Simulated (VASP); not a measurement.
VASP 6.6.1, PBE single-point calculation, RbCaCl3 (strained database structure)

INCAR

```
LASPH = .TRUE.
LREAL = .FALSE.
ENCUT = 520
PREC = Accurate
IBRION = -1
LWAVE = .FALSE.
NBANDS = 28
EDIFF = 1E-7
ISMEAR = -1
GGA = PE
NSW = 0
NELM = 120
LCHARG = .FALSE.
SIGMA = 0.02
ISIF = 2
```

KPOINTS

```
KPOINTS created by Atomic Simulation Environment
0
Gamma
6 6 6
0 0 0
```

KPOINTS_OPT

```
special points
6
Reciprocal
0.0000000000 0.0000000000 0.0000000000 1
-0.4999970369 0.4999970369 0.0000000000 1
-0.5000000000 -0.5000000000 0.5000000000 1
0.0000000000 0.0000000000 0.5000000000 1
-0.5000000000 0.0000000000 0.5000000000 1
-0.5000000000 0.0000000000 0.0000000000 1
```

POSCAR

```
Rb Ca Cl
 1.0000000000000000
     3.7811967964000002   -3.7811744028000001    0.0003434021000000
     3.7811967964000002    3.7811744028000001    0.0003434021000000
    -0.0006133857000000    0.0000000000000000    5.3789967085999999
 Rb  Ca  Cl
   1   1   3
Cartesian
  0.0141373712670903  0.0000000000000000  0.0640128316449591
  3.7924571993168983 -0.0000000000000000  2.7585842845163957
  1.9000242621708434  1.8888995520975032  2.7598963050948515
  3.7957803277844779  0.0000000000000000  0.0693957751101180
  1.9000242621708434 -1.8888995520975032  2.7598963050948515
```

VASP ran with the recommended PBE PAW datasets (40 valence electrons in the cell).

Command

```
mpirun -np 1 vasp_std
```

OSZICAR

```
N       E                     dE             d eps       ncg     rms          rms(c)
DAV:   1     0.323250308346E+03    0.32325E+03   -0.18440E+04  6272   0.127E+03
DAV:   2     0.588389475847E+01   -0.31737E+03   -0.30952E+03  7972   0.294E+02
DAV:   3    -0.193646861876E+02   -0.25249E+02   -0.25169E+02  9132   0.809E+01
DAV:   4    -0.201680452987E+02   -0.80336E+00   -0.80173E+00 11316   0.127E+01
DAV:   5    -0.201922712027E+02   -0.24226E-01   -0.24225E-01  8932   0.128E+00    0.518E+00
DAV:   6    -0.196654254663E+02    0.52685E+00   -0.10345E+00  7136   0.380E+00    0.365E+00
DAV:   7    -0.195835693147E+02    0.81856E-01   -0.37110E-01  9284   0.255E+00    0.182E+00
DAV:   8    -0.195816045098E+02    0.19648E-02   -0.56880E-02  9392   0.137E+00    0.241E-01
DAV:   9    -0.195820469364E+02   -0.44243E-03   -0.51458E-03  9140   0.391E-01    0.137E-01
DAV:  10    -0.195823705797E+02   -0.32364E-03   -0.11921E-03  8024   0.207E-01    0.325E-02
DAV:  11    -0.195823666920E+02    0.38876E-05   -0.11351E-04  9720   0.637E-02    0.158E-02
DAV:  12    -0.195823706675E+02   -0.39754E-05   -0.14107E-05 10528   0.199E-02    0.608E-03
DAV:  13    -0.195823716453E+02   -0.97779E-06   -0.15377E-06  8468   0.787E-03    0.158E-03
DAV:  14    -0.195823719190E+02   -0.27371E-06   -0.17938E-07  7084   0.256E-03    0.339E-04
DAV:  15    -0.195823719821E+02   -0.63078E-07   -0.98618E-09  4944   0.674E-04
   1 F= -.19582372E+02 E0= -.19582372E+02  d E =-.556961E-11
       N       E                     dE             ncg
DAV:   1     0.101233323743E+05   -0.54295E+04      336
DAV:   2     0.830850508953E+04   -0.18148E+04      424
DAV:   3     0.816409009224E+04   -0.14441E+03      504
DAV:   4     0.815957948755E+04   -0.45106E+01      576
DAV:   5     0.815943360229E+04   -0.14589E+00      520
DAV:   6     0.815943125926E+04   -0.23430E-02      468
DAV:   7     0.815943114341E+04   -0.11585E-03      520
DAV:   8     0.815943114146E+04   -0.19486E-05      472
DAV:   9     0.815943114138E+04   -0.82134E-07      448
```

From OUTCAR

```
k-points           NKPTS =    112   k-points in BZ     NKDIM =    112   number of bands    NBANDS=     28

   NELECT =      40.0000    total number of electrons

   dimension x,y,z NGX =    40 NGY =   40 NGZ =   40
   dimension x,y,z NGXF=    80 NGYF=   80 NGZF=   80

  energy-cutoff  :      520.00
  volume of cell :      153.81
      direct lattice vectors                 reciprocal lattice vectors
     3.781196796 -3.781174403  0.000343402     0.132233264 -0.132234049  0.000015079
     3.781196796  3.781174403  0.000343402     0.132233264  0.132234049  0.000015079
    -0.000613386  0.000000000  5.378996709    -0.000016884  0.000000000  0.185908273

 k-points in reciprocal lattice and weights: KPOINTS created by Atomic Simulation Env
   0.00000000  0.00000000  0.00000000       0.005
   0.16666667 -0.00000000  0.00000000       0.009
   0.33333333 -0.00000000 -0.00000000       0.009
   0.50000000 -0.00000000  0.00000000       0.005
  -0.00000000  0.16666667  0.00000000       0.009
   0.16666667  0.16666667  0.00000000       0.009
   0.16666667 -0.16666667  0.00000000       0.009
   0.33333333  0.16666667  0.00000000       0.009
   ...

 E-fermi :  -0.4061

 k-point     1 :       0.0000    0.0000    0.0000
  band No.  band energies     occupation
      1     -38.8874      2.00000
      2     -25.4358      2.00000
      3     -19.9543      2.00000
      4     -19.9543      2.00000
      5     -19.9512      2.00000
      6     -13.7636      2.00000
      7     -13.4027      2.00000
      8     -13.3902      2.00000
      9      -9.5092      2.00000
     10      -9.5081      2.00000
     11      -9.5081      2.00000
     12      -2.4720      2.00000
     13      -2.4658      2.00000
     14      -2.4658      2.00000
     15      -1.4028      2.00000
     16      -1.3942      2.00000
     17      -1.3942      2.00000
     18      -1.1282      2.00000
     19      -1.1266      2.00000
     20      -1.1265      2.00000
     21       4.1878      0.00000
     22       4.7808      0.00000
     23       4.7809      0.00000
     24       4.7810      0.00000
     25       6.0635      0.00000
     26       6.0715      0.00000
     27       6.2627      0.00000
     28       6.2665      0.00000

 k-point     2 :       0.1667   -0.0000    0.0000
  band No.  band energies     occupation
      1     -38.8874      2.00000
      2     -25.4356      2.00000
      3     -19.9650      2.00000
      4     -19.9542      2.00000
      5     -19.9511      2.00000
      6     -13.7318      2.00000
      7     -13.3962      2.00000
      8     -13.3868      2.00000
      9      -9.5076      2.00000
     10      -9.5065      2.00000
     11      -9.5039      2.00000
     12      -2.5299      2.00000
     13      -2.4394      2.00000
     14      -2.4328      2.00000
     15      -1.4602      2.00000
     16      -1.4522      2.00000
     17      -1.4331      2.00000
     18      -1.3662      2.00000
     19      -1.1709      2.00000
     20      -1.1697      2.00000
     21       4.5052      0.00000
     22       4.8238      0.00000
     23       5.0246      0.00000
     24       5.0251      0.00000
     25       6.2184      0.00000
     26       6.2310      0.00000
     27       6.3552      0.00000
     28       6.5020      0.00000

 k-point     3 :       0.3333   -0.0000   -0.0000
  band No.  band energies     occupation
      1     -38.8873      2.00000
      2     -25.4353      2.00000
      3     -19.9862      2.00000
      4     -19.9539      2.00000
      5     -19.9509      2.00000
      6     -13.6754      2.00000
      7     -13.3904      2.00000
      8     -13.3646      2.00000
      9      -9.5045      2.00000
     10      -9.5033      2.00000
     11      -9.4956      2.00000
     12      -2.6616      2.00000
     13      -2.3566      2.00000
     14      -2.3489      2.00000
     15      -1.7807      2.00000
     16      -1.6126      2.00000
     17      -1.6064      2.00000
     18      -1.5081      2.00000
     19      -1.2296      2.00000
     20      -1.2288      2.00000
     21       4.9170      0.00000
     22       5.2596      0.00000
     23       5.5870      0.00000
     24       5.5902      0.00000
     25       6.2495      0.00000
     26       6.3978      0.00000
     27       6.8826      0.00000
     28       6.8923      0.00000

 k-point     4 :       0.5000   -0.0000    0.0000
  band No.  band energies     occupation
      1     -38.8872      2.00000
      2     -25.4351      2.00000
      3     -19.9966      2.00000
      4     -19.9538      2.00000
      5     -19.9507      2.00000
      6     -13.6516      2.00000
      7     -13.3891      2.00000
      8     -13.3469      2.00000
      9      -9.5029      2.00000
     10      -9.5018      2.00000
     11      -9.4915      2.00000
     12      -2.7316      2.00000
     13      -2.2991      2.00000
     14      -2.2903      2.00000
     15      -1.9610      2.00000
     16      -1.7103      2.00000
     17      -1.7054      2.00000
     18      -1.5444      2.00000
     19      -1.2505      2.00000
     20      -1.2499      2.00000
     21       4.9680      0.00000
     22       5.9354      0.00000
     23       5.9418      0.00000
     24       6.0172      0.00000
     25       6.0691      0.00000
     26       6.2582      0.00000
     27       7.1860      0.00000
     28       7.2318      0.00000

 k-point     5 :      -0.0000    0.1667    0.0000
  band No.  band energies     occupation
      1     -38.8874      2.00000
      2     -25.4356      2.00000
      3     -19.9650      2.00000
      4     -19.9542      2.00000
      5     -19.9511      2.00000
      6     -13.7318      2.00000
      7     -13.3962      2.00000
      8     -13.3868      2.00000
      9      -9.5076      2.00000
     10      -9.5065      2.00000
     11      -9.5039      2.00000
     12      -2.5299      2.00000
     13      -2.4394      2.00000
     14      -2.4328      2.00000
     15      -1.4602      2.00000
     16      -1.4522      2.00000
     17      -1.4331      2.00000
     18      -1.3662      2.00000
     19      -1.1709      2.00000
     20      -1.1697      2.00000
     21       4.5052      0.00000
     22       4.8238      0.00000
     23       5.0246      0.00000
     24       5.0251      0.00000
     25       6.2184      0.00000
     26       6.2310      0.00000
     27       6.3552      0.00000
     28       6.5020      0.00000

 k-point     6 :       0.1667    0.1667    0.0000
  band No.  band energies     occupation
      1     -38.8873      2.00000
      2     -25.4355      2.00000
      3     -19.9649      2.00000
      4     -19.9648      2.00000
      5     -19.9510      2.00000
      6     -13.6979      2.00000
      7     -13.3894      2.00000
      8     -13.3848      2.00000
      9      -9.5090      2.00000
     10      -9.5061      2.00000
     11      -9.4991      2.00000
     12      -2.6142      2.00000
     13      -2.4048      2.00000
     14      -2.3885      2.00000
     15      -1.6990      2.00000
     16      -1.5018      2.00000
     17      -1.4405      2.00000
     18      -1.3699      2.00000
     19      -1.2307      2.00000
     20      -1.2198      2.00000
     21       4.7779      0.00000
     22       5.0553      0.00000
     23       5.0705      0.00000
     24       5.2303      0.00000
     25       6.3224      0.00000
     26       6.4438      0.00000
     27       6.5495      0.00000
     28       6.7203      0.00000

 k-point     7 :       0.1667   -0.1667    0.0000
  band No.  band energies     occupation
      1     -38.8873      2.00000
      2     -25.4355      2.00000
      3     -19.9649      2.00000
      4     -19.9648      2.00000
      5     -19.9510      2.00000
      6     -13.6979      2.00000
      7     -13.3895      2.00000
      8     -13.3847      2.00000
      9      -9.5090      2.00000
     10      -9.5061      2.00000
     11      -9.4991      2.00000
     12      -2.6141      2.00000
     13      -2.4048      2.00000
     14      -2.3885      2.00000
     15      -1.6990      2.00000
     16      -1.5018      2.00000
     17      -1.4405      2.00000
     18      -1.3699      2.00000
     19      -1.2307      2.00000
     20      -1.2199      2.00000
     21       4.7779      0.00000
     22       5.0550      0.00000
     23       5.0709      0.00000
     24       5.2303      0.00000
     25       6.3224      0.00000
     26       6.4438      0.00000
     27       6.5495      0.00000
     28       6.7203      0.00000

 ...

  Total        1.0501996      1.0503492      0.7636810     -0.0000002     -0.0000000      0.0001766
  in kB       10.9394418     10.9409997      7.9549101     -0.0000020     -0.0000002      0.0018401
  external PRESSURE =       9.9451172 kB  Pullay stress =       0.0000000 kB

 POSITION                                       TOTAL-FORCE (eV/Angst)
 -----------------------------------------------------------------------------------
      0.01414      0.00000      0.06401        -0.000538      0.000000      0.000721
      3.79246      0.00000      2.75858         0.000179     -0.000000      0.000089
      1.90002      1.88890      2.75990         0.000846     -0.000036     -0.000240
      3.79578      0.00000      0.06940        -0.001335     -0.000001     -0.000330
      1.90002     -1.88890      2.75990         0.000848      0.000036     -0.000240
 -----------------------------------------------------------------------------------
    total drift:                                0.000189      0.000001     -0.000054

  FREE ENERGIE OF THE ION-ELECTRON SYSTEM (eV)
  ---------------------------------------------------
  free  energy   TOTEN  =       -19.5823719821 eV

  energy  without entropy=      -19.5823719821  energy(sigma->0) =      -19.58237198
```

```yaml
gap_between_bands_v_and_c: 5.05 eV
least_direct_gap: 5.31 eV
pressure: 1.0 GPa
```

Band v is the last that the valence electrons fill when counted band by band, and c is the next.

The run took about 6.1 min on one core of a shared host (Intel Xeon Platinum 8488C) and held 0.76 GiB at most.
